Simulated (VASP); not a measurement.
# Sn8O4F7 (a cell with a defect) in VASP: a series of runs

The runs below take Sn8O4F7 (a cell with a defect) through single point, with PBE.

Program: VASP 6.6.1. These are calculated values, not measurements. Logs are shortened: lines on timing, memory, paths and dates and some standing lists are left out, and cuts for length are marked.

## 1. The structure

The cell holds a defect, 19 atoms: a = 6.165 Å, b = 6.165 Å, c = 10.161 Å, α = 84.04°, β = 84.04°, γ = 81.97°.

## 2. Single point, PBE

Input file INCAR:

```
SYSTEM = Sn8O4F7
PREC = Accurate ; ENCUT = 520
EDIFF = 1E-6 ; ISMEAR = 0
SIGMA = 0.1 ; LREAL = Auto
LASPH = .TRUE. ; NELM = 60
ALGO = Fast ; ISIF = 2
LWAVE = .FALSE. ; LCHARG = .FALSE.
GGA = PE ; NBANDS = 108
```

Input file KPOINTS:

```
regular mesh
0
G
  2 2 2
  0 0 0
```

Input file POSCAR:

```
Sn8O4F7
1.0
    4.6540570000      4.0432620000      0.0000000000
    4.6540570000     -4.0432620000      0.0000000000
    1.3965980000      0.0000000000    -10.0648000000
O F Sn
4 7 8
Direct
    0.3827656138      0.3772562008      0.3605712980
    0.5952391077      0.5997980504      0.1551219100
    0.3841281810      0.3937377487      0.8373108258
    0.6190081005      0.6022646888      0.6443076862
    0.8694111188      0.4828789080      0.3964570583
    0.5010564251      0.1461197427      0.1006168031
    0.1356695735      0.4982307927      0.1079298148
    0.4917323867      0.8536579804      0.4096100270
    0.8599879114      0.5323198058      0.8866456363
    0.5714156045      0.1344021238      0.5955586798
    0.4674551510      0.8849732342      0.9070958191
    0.2756475289      0.6833848954      0.2513217352
    0.6998659604      0.2903063028      0.2583383674
    0.2392730698      0.2374473162      0.5396063508
    0.7581577226      0.8040355312      0.0115799618
    0.2757541082      0.6601311286      0.6920200103
    0.7173741799      0.3063822629      0.7630013512
    0.2148034504      0.2072377769      0.9886474644
    0.7927969969      0.7864486573      0.4978588745
```

Potentials or basis: VASP PAW PBE potentials, release 64 (O, F, Sn_d).

Launch:

```console
cat potpaw_PBE.64/O/POTCAR potpaw_PBE.64/F/POTCAR potpaw_PBE.64/Sn_d/POTCAR > POTCAR
mpirun -np 1 vasp_std > vasp.out
```

OUTCAR:

```text
SYSTEM = Sn8O4F7
   PREC = Accurate
   ENCUT = 520
   EDIFF = 1E-6
   ISMEAR = 0
   LREAL = Auto
   LASPH = .TRUE.
   NELM = 60
   ISIF = 2
   GGA = PE

 ion  position               nearest neighbor table
   1  0.383  0.377  0.361-  14 2.09  13 2.14  12 2.14
   2  0.595  0.600  0.155-  15 2.10  12 2.13  13 2.13
   3  0.384  0.394  0.837-  18 2.10  17 2.13  16 2.17
   4  0.619  0.602  0.644-  19 2.08  16 2.11  17 2.13
   5  0.869  0.483  0.396-  19 2.20  13 2.34
   6  0.501  0.146  0.101-  18 2.17  13 2.42  15 2.63
   7  0.136  0.498  0.108-  18 2.24  12 2.25
   8  0.492  0.854  0.410-  19 2.12  12 2.58
   9  0.860  0.532  0.887-  15 2.19  17 2.29
  10  0.571  0.134  0.596-  14 2.17  17 2.41  19 2.61
  11  0.467  0.885  0.907-  15 2.15  18 2.50
  12  0.276  0.683  0.251-   2 2.13   1 2.14   7 2.25   8 2.58  13 3.31  19 3.71  15 3.75
  13  0.700  0.290  0.258-   2 2.13   1 2.14   5 2.34   6 2.42  12 3.31  19 3.76
  14  0.239  0.237  0.540-   1 2.09  10 2.17  16 3.21  16 3.72  17 3.74
  15  0.758  0.804  0.012-   2 2.10  11 2.15   9 2.19   6 2.63  12 3.75
  16  0.276  0.660  0.692-   4 2.11   3 2.17  14 3.21  17 3.33  19 3.69  19 3.71  14 3.72
  17  0.717  0.306  0.763-   3 2.13   4 2.13   9 2.29  10 2.41  16 3.33  14 3.74  18 3.74
  18  0.215  0.207  0.989-   3 2.10   6 2.17   7 2.24  11 2.50  17 3.74
  19  0.793  0.786  0.498-   4 2.08   8 2.12   5 2.20  10 2.61  16 3.69  16 3.71  12 3.71  13 3.76

  LATTYP: Found a base centered monoclinic cell.
 ALAT       =     9.3081140000
 B/A-ratio  =     0.8687607393
 C/A-ratio  =     1.0916534138
 COS(beta)  =    -0.1374437339

  Lattice vectors:

 A1 = (  -4.6540570000,  -4.0432620000,   0.0000000000)
 A2 = (  -4.6540570000,   4.0432620000,   0.0000000000)
 A3 = (   1.3965980000,   0.0000000000, -10.0648000000)

Analysis of symmetry for initial positions (statically):
=====================================================================
 Subroutine PRICEL returns:
 Original cell was already a primitive cell.

 Routine SETGRP: Setting up the symmetry group for a
 base centered monoclinic supercell.

 Subroutine GETGRP returns: Found  1 space group operations
 (whereof  1 operations were pure point group operations)
 out of a pool of  4 trial point group operations.

The static configuration has the point symmetry C_1 .

Analysis of symmetry for dynamics (positions and initial velocities):
=====================================================================
 Subroutine PRICEL returns:
 Original cell was already a primitive cell.

 Routine SETGRP: Setting up the symmetry group for a
 base centered monoclinic supercell.

 Subroutine GETGRP returns: Found  1 space group operations
 (whereof  1 operations were pure point group operations)
 out of a pool of  4 trial point group operations.

The dynamic configuration has the point symmetry C_1 .

 Subroutine INISYM returns: Found  1 space group operations
 (whereof  1 operations are pure point group operations),
 and found     1 'primitive' translations

----------------------------------------------------------------------------------------

                                     Primitive cell

  volume of cell :     378.7902

  direct lattice vectors                    reciprocal lattice vectors
     4.654057000  4.043262000  0.000000000     0.107433149  0.123662528  0.014907492
     4.654057000 -4.043262000  0.000000000     0.107433149 -0.123662528  0.014907492
     1.396598000  0.000000000-10.064800000     0.000000000  0.000000000 -0.099356172

  length of vectors
     6.165080223  6.165080223 10.161234424     0.164488710  0.164488710  0.099356172

  position of ions in fractional coordinates (direct lattice)
     0.382765614  0.377256201  0.360571298
     0.595239108  0.599798050  0.155121910
     0.384128181  0.393737749  0.837310826
     0.619008100  0.602264689  0.644307686
     0.869411119  0.482878908  0.396457058
     0.501056425  0.146119743  0.100616803
[... 11 lines left out ...]
     0.214803450  0.207237777  0.988647464
     0.792796997  0.786448657  0.497858874

  ion indices of the primitive-cell ions
   primitive index   ion index
                 1           1
                 2           2
                 3           3
                 4           4
                 5           5
                 6           6
[... 11 lines left out ...]
                18          18
                19          19

----------------------------------------------------------------------------------------

 KPOINTS: regular mesh

Automatic generation of k-mesh.
 Grid dimensions read from file:
 generate k-points for:    2    2    2

 Generating k-lattice:

  Cartesian coordinates                     Fractional coordinates (reciprocal lattice)
     0.053716575  0.061831264  0.007453746     0.500000000 -0.000000000  0.000000000
     0.053716575 -0.061831264  0.007453746    -0.000000000  0.500000000  0.000000000
     0.000000000  0.000000000 -0.049678086     0.000000000  0.000000000  0.500000000

  Length of vectors
     0.082244355  0.082244355  0.049678086

  Shift w.r.t. Gamma in fractional coordinates (k-lattice)
     0.000000000  0.000000000  0.000000000

 Subroutine IBZKPT returns following result:
 ===========================================

 Found      8 irreducible k-points:

 Following reciprocal coordinates:
            Coordinates               Weight
  0.000000  0.000000  0.000000      1.000000
  0.500000 -0.000000  0.000000      1.000000
 -0.000000  0.500000  0.000000      1.000000
  0.500000  0.500000  0.000000      1.000000
  0.000000  0.000000  0.500000      1.000000
  0.500000 -0.000000  0.500000      1.000000
 -0.000000  0.500000  0.500000      1.000000
  0.500000  0.500000  0.500000      1.000000
   k-points           NKPTS =      8   k-points in BZ     NKDIM =      8   number of bands    NBANDS=    108
   number of dos      NEDOS =    301   number of ions     NIONS =     19
   total plane-waves  NPLWV = 184320
   dimension x,y,z NGX =    48 NGY =   48 NGZ =   80
   dimension x,y,z NGXF=    96 NGYF=   96 NGZF=  160
   ions per type =               4   7   8
   NGX,Y,Z   is equivalent  to a cutoff of  12.94, 12.94, 13.09 a.u.
   NGXF,Y,Z  is equivalent  to a cutoff of  25.89, 25.89, 26.18 a.u.
 SYSTEM =  Sn8O4F7
   PREC   = accura    normal or accurate (medium, high low for compatibility)
   ISTART =      0    job   : 0-new  1-cont  2-samecut
   ICHARG =      2    charge: 1-file 2-atom 10-const
   ISPIN  =      1    spin polarized calculation?
   LNONCOLLINEAR =      F non collinear calculations
   LSORBIT =      F    spin-orbit coupling
   LASPH  =      T    aspherical Exc in radial PAW
   ENCUT  =  520.0 eV  38.22 Ry    6.18 a.u.  11.46 11.46 18.89*2*pi/ulx,y,z
   NELM   =     60;   NELMIN=  2; NELMDL= -5     # of ELM steps
   EDIFF  = 0.1E-05   stopping-criterion for ELM
   LREAL  =      T    real-space projection
   EDIFFG = 0.1E-04   stopping-criterion for IOM
   NSW    =      0    number of steps for IOM
   IBRION =     -1    ionic relax: 0-MD 1-quasi-New 2-CG
   NFREE  =      0    steps in history (QN), initial steepest desc. (CG)
   ISIF   =      2    stress and relaxation
   ISYM   =      2    0-nonsym 1-usesym 2-fastsym
   POTIM  = 0.5000    time-step for ionic-motion
   TEBEG  =    0.0;   TEEND  =   0.0 temperature during run
   PSTRESS=    0.0 pullay stress
   NELECT =     185.0000    total number of electrons
   NUPDOWN=      -1.0000    fix difference up-down
   EMIN   =  10.00;   EMAX   =-10.00  energy-range for DOS
   EFERMI =   0.00;   METHOD = LEGACY
   ISMEAR =     0;   SIGMA  =   0.10  broadening in eV -4-tet -1-fermi 0-gaus
   EFERMI_NEDOS =   21; number of points for ismear=-14 and -15
   IALGO  =     68    algorithm
   IMIX   =      4    mixing-type and parameters
     AMIX     =   0.40;   BMIX     =  1.00
     AMIX_MAG =   1.60;   BMIX_MAG =  1.00
  volume/ion in A,a.u.               =      19.94       134.54
  Fermi-wavevector in a.u.,A,eV,Ry     =   1.289236  2.436303 22.614652  1.662130
  Thomas-Fermi vector in A             =   2.421141
   LORBIT       =      0    0 simple, 1 ext, 2 COOP (PROOUT), +10 PAW based schemes
   GGA     = PE    functional components
   LHFCALC =     F    Hartree Fock is set to
   AEXX    =    0.0000 exact exchange contribution
   IVDW    =     0    specifies the selected vdW correction
   LEPSILON=     F    determine dielectric tensor
   LRPA    =     F    only Hartree local field effects (RPA)
 non-spin polarized calculation
 RMM-DIIS sequential band-by-band and
 Gauss-broadening in eV      SIGMA  =   0.10
  energy-cutoff  :      520.00
  volume of cell :      378.79
 maximum number of plane-waves:     10228
 NGX is ok and might be reduce to    48
   NGX = 23   NGY = 23   NGZ = 37

 number of electron     185.0000038 magnetization

 Free energy of the ion-electron system (eV)
  ---------------------------------------------------
  ext. energy  EPLUGINS =         0.00000000
  ---------------------------------------------------
  free energy    TOTEN  =       -96.54477782 eV

  energy without entropy =      -96.54477782  energy(sigma->0) =      -96.54477782

 E-fermi :   4.4565     XC(G=0):  -9.0754

 val. band max:        4.0370969093   @ k =   0.0000   0.0000   0.5000
 cond. band min:       4.8726267585   @ k =   0.5000   0.5000   0.0000
 fundamental gap:      0.8355298492
 Fermi energy:         4.4564812486

 k-point     1 :       0.0000    0.0000    0.0000
  band No.  band energies     occupation
      1     -19.8178      2.00000
      2     -19.6720      2.00000
      3     -19.5971      2.00000
      4     -19.5030      2.00000
      5     -19.4650      2.00000
      6     -19.3986      2.00000
[... 96 lines left out ...]
    103       7.9904      0.00000
    104       8.5386      0.00000

 k-point     2 :       0.5000   -0.0000    0.0000
  band No.  band energies     occupation
      1     -19.8126      2.00000
      2     -19.6604      2.00000
      3     -19.6082      2.00000
      4     -19.5126      2.00000
      5     -19.4565      2.00000
      6     -19.4000      2.00000
[... 96 lines left out ...]
    103       8.3875      0.00000
    104       8.5351      0.00000

 k-point     3 :      -0.0000    0.5000    0.0000
  band No.  band energies     occupation
      1     -19.8110      2.00000
      2     -19.6594      2.00000
      3     -19.6114      2.00000
      4     -19.5005      2.00000
      5     -19.4715      2.00000
      6     -19.3966      2.00000
[... 96 lines left out ...]
    103       8.1390      0.00000
    104       8.4826      0.00000

 k-point     4 :       0.5000    0.5000    0.0000
  band No.  band energies     occupation
      1     -19.8118      2.00000
      2     -19.6685      2.00000
      3     -19.5996      2.00000
      4     -19.5085      2.00000
      5     -19.4613      2.00000
      6     -19.3996      2.00000
[... 96 lines left out ...]
    103       8.3099      0.00000
    104       8.4533      0.00000

 k-point     5 :       0.0000    0.0000    0.5000
  band No.  band energies     occupation
      1     -19.8167      2.00000
      2     -19.6768      2.00000
      3     -19.5933      2.00000
      4     -19.5034      2.00000
      5     -19.4637      2.00000
      6     -19.3999      2.00000
[... 96 lines left out ...]
    103       8.1664      0.00000
    104       8.3102      0.00000

 k-point     6 :       0.5000   -0.0000    0.5000
  band No.  band energies     occupation
      1     -19.8125      2.00000
      2     -19.6611      2.00000
      3     -19.6071      2.00000
      4     -19.5128      2.00000
      5     -19.4574      2.00000
      6     -19.3991      2.00000
[... 96 lines left out ...]
    103       8.2927      0.00000
    104       8.6958      0.00000

 k-point     7 :      -0.0000    0.5000    0.5000
  band No.  band energies     occupation
      1     -19.8112      2.00000
      2     -19.6584      2.00000
      3     -19.6115      2.00000
      4     -19.5003      2.00000
      5     -19.4734      2.00000
      6     -19.3955      2.00000
[... 96 lines left out ...]
    103       8.0787      0.00000
    104       8.3169      0.00000

 k-point     8 :       0.5000    0.5000    0.5000
  band No.  band energies     occupation
      1     -19.8115      2.00000
      2     -19.6695      2.00000
      3     -19.5989      2.00000
      4     -19.5083      2.00000
      5     -19.4607      2.00000
      6     -19.4003      2.00000
[... 96 lines left out ...]
    103       8.6992      0.00000
    104       8.8713      0.00000
 [bands above 104 left out]

------------------------ aborting loop because EDIFF is reached ----------------------------------------

  FORCE on cell =-STRESS in cart. coord.  units (eV):
  Direction    XX          YY          ZZ          XY          YZ          ZX
  --------------------------------------------------------------------------------------
  -------------------------------------------------------------------------------------
  Total        1.6344002      1.2563076      2.3367926      0.4005217      1.5033575     -1.4642030
  in kB        6.9130588      5.3138323      9.8839839      1.6940956      6.3587846     -6.1931721
  external PRESSURE =       7.3702917 kB  Pullay stress =       0.0000000 kB

 VOLUME and BASIS-vectors are now :
 -----------------------------------------------------------------------------
  energy-cutoff  :      520.00
  volume of cell :      378.79
      direct lattice vectors                 reciprocal lattice vectors
     4.654057000  4.043262000  0.000000000     0.107433149  0.123662528  0.014907492
     4.654057000 -4.043262000  0.000000000     0.107433149 -0.123662528  0.014907492
     1.396598000  0.000000000-10.064800000     0.000000000  0.000000000 -0.099356172

 POSITION                                       TOTAL-FORCE (eV/Angst)
 -----------------------------------------------------------------------------------
      4.04076      0.02228     -3.62908         0.002623      0.002231      0.007225
      5.77841     -0.01843     -1.56127        -0.002290      0.008917      0.001739
      4.78962     -0.03885     -8.42737         0.005707     -0.004473     -0.007210
      6.58371      0.06770     -6.48483         0.006250      0.006460      0.005445
      6.84733      1.56285     -3.99026        -0.015752      0.026274      0.008311
      3.15252      1.43510     -1.01269         0.023464      0.029130     -0.022404
[... 11 lines left out ...]
      3.34495      0.03059     -9.95054        -0.079054     -0.025326      0.009281
      8.04521      0.02567     -5.01085         0.105856      0.021611     -0.024747
 -----------------------------------------------------------------------------------
    total drift:                                0.009501     -0.018782      0.029782

  FREE ENERGIE OF THE ION-ELECTRON SYSTEM (eV)
  ---------------------------------------------------
  free  energy   TOTEN  =       -96.5447778212 eV

  energy  without entropy=      -96.5447778207  energy(sigma->0) =      -96.54477782
```

It took 6.5 min on 1 thread of Intel Xeon 6975P-C (Granite Rapids), shared host; peak memory 0.55 GiB.

What came out:

| Item | Value |
| --- | --- |
| Free energy | -96.5448 eV |
| Pressure | 0.7 GPa |
| Largest force | 0.111 eV/Å |
| Band gap on the k mesh | none (metal or under the smearing width) |

Forces in eV/Å, atoms in the order of the input:
```
O    0.003  0.002  0.007
O   -0.002  0.009  0.002
O    0.006 -0.004 -0.007
O    0.006  0.006  0.005
F   -0.016  0.026  0.008
F    0.023  0.029 -0.022
F   -0.004 -0.014  0.001
F   -0.044 -0.047  0.025
F   -0.005  0.025  0.012
F    0.017  0.038 -0.008
F   -0.038 -0.032  0.029
Sn   0.020 -0.078 -0.019
Sn  -0.005  0.083  0.004
Sn  -0.067 -0.035 -0.035
Sn   0.097  0.000 -0.016
Sn  -0.011 -0.079  0.024
Sn  -0.006  0.073  0.005
Sn  -0.079 -0.025  0.009
Sn   0.106  0.022 -0.025
```

Caveat: the k mesh is coarse (spacing up to 0.52 Å⁻¹), so the values aren't converged; an odd number of electrons without spin polarisation forces a metal; a magnetic or distorted state may lie lower.

## 3. Single point, PBE

Input file INCAR:

```
SYSTEM = Sn8O4F7
ALGO = Fast ; EDIFF = 1E-7
ENCUT = 520 ; GGA = PE
ISIF = 2 ; ISMEAR = 0
LASPH = .True. ; LCHARG = .False.
LREAL = Auto ; LWAVE = .False.
NBANDS = 108 ; NELM = 60
PREC = Accurate ; SIGMA = 0.1
```

Input file KPOINTS:

```
k-points
0
Gamma
  2 2 2
  0 0 0
```

Input file POSCAR:

```
Sn8O4F7
1.0
    4.6540570000      4.0432620000      0.0000000000
    4.6540570000     -4.0432620000      0.0000000000
    1.3965980000      0.0000000000    -10.0648000000
O F Sn
4 7 8
Direct
    0.3804249925      0.3910928641      0.3508546618
    0.6026030481      0.6008101888      0.1469006836
    0.3864089200      0.4020361537      0.8527140132
    0.6127206309      0.6112641336      0.6519192632
    0.8573155254      0.5000230719      0.3785762261
    0.5051188813      0.1326740583      0.1010722518
    0.1291414918      0.5305827044      0.1006087553
    0.5360791240      0.8612141263      0.4008988753
    0.8642387345      0.4773271270      0.8967892059
    0.4554686481      0.1769422999      0.6177392497
    0.4664434428      0.8570026003      0.8884608735
    0.3083617061      0.7146648346      0.2585211827
    0.6933077676      0.2823982099      0.2528070106
    0.1671369431      0.2622086946      0.5059508386
    0.7762766832      0.7758352079     -0.0019663580
    0.2980154264      0.7092341404      0.7427334870
    0.6912364958      0.2883147954      0.7467198553
    0.2020452246      0.2307589216      1.0012479135
    0.8278291900      0.7651651826      0.5102637906
```

Potentials or basis: VASP PAW PBE potentials, release 64 (O, F, Sn_d).

Launch:

```console
cat potpaw_PBE.64/O/POTCAR potpaw_PBE.64/F/POTCAR potpaw_PBE.64/Sn_d/POTCAR > POTCAR
mpirun -np 1 vasp_std > vasp.out
```

It took 8.2 min on 1 thread of Intel Xeon 6975P-C (Granite Rapids), shared host; peak memory 0.55 GiB.

Results (log left out):

```yaml
Free_energy: -96.3351 eV
Pressure: 0.7 GPa
Largest_force: 0.302 eV/Å
Band_gap_on_the_k_mesh: none (metal or under the smearing width)
```

Forces on the atoms (eV/Å):
```
O    0.012 -0.017 -0.022
O   -0.049 -0.001 -0.007
O    0.006 -0.019  0.006
O   -0.007 -0.001  0.045
F   -0.082 -0.009  0.093
F   -0.006  0.000  0.004
F    0.047 -0.060 -0.004
F   -0.003  0.021  0.008
F   -0.007  0.000  0.001
F    0.015  0.301  0.018
F    0.004 -0.009 -0.006
Sn  -0.006 -0.114 -0.031
Sn  -0.028  0.081 -0.005
Sn   0.022 -0.160 -0.141
Sn   0.125 -0.041 -0.031
Sn  -0.028 -0.125  0.067
Sn  -0.001  0.084  0.011
Sn  -0.090 -0.013  0.013
Sn   0.077  0.082 -0.018
```

Stress tensor (GPa, compression positive):
```
 0.05 -0.23 -0.17
-0.23  0.75  0.17
-0.17  0.17  1.35
```

Levels at points of the mesh, in eV from the Fermi level:
| k point | band 89 | band 90 | band 91 | band 92 | band 93 | band 94 | band 95 | band 96 |
| --- | --- | --- | --- | --- | --- | --- | --- | --- |
| (0.00, 0.00, 0.00) | -2.12 | -2.06 | -1.93 | -1.76 | -0.32 | 0.91 | 1.61 | 1.82 |
| (0.50, 0.00, 0.00) | -2.86 | -2.48 | -2.11 | -1.76 | -0.25 | 0.89 | 1.67 | 1.77 |
| (0.00, 0.50, 0.00) | -2.98 | -2.44 | -2.00 | -1.59 | 0.40 | 1.27 | 1.35 | 1.80 |
| (0.50, 0.50, 0.00) | -2.83 | -2.68 | -2.37 | -2.18 | 0.21 | 0.92 | 1.12 | 1.48 |
| (0.00, 0.00, 0.50) | -2.67 | -1.95 | -1.90 | -1.82 | -0.27 | 1.35 | 1.48 | 1.74 |
| (0.50, 0.00, 0.50) | -2.66 | -2.35 | -2.18 | -2.05 | -0.22 | 0.99 | 1.50 | 1.73 |
| (0.00, 0.50, 0.50) | -2.42 | -2.23 | -2.19 | -1.96 | 0.36 | 1.26 | 1.36 | 1.90 |
| (0.50, 0.50, 0.50) | -2.75 | -2.59 | -2.31 | -2.19 | 0.32 | 1.03 | 1.13 | 1.30 |

Caveat: the k mesh is coarse (spacing up to 0.52 Å⁻¹), so the values aren't converged; an odd number of electrons without spin polarisation forces a metal; a magnetic or distorted state may lie lower.

(Continued in part 2 of 2.)
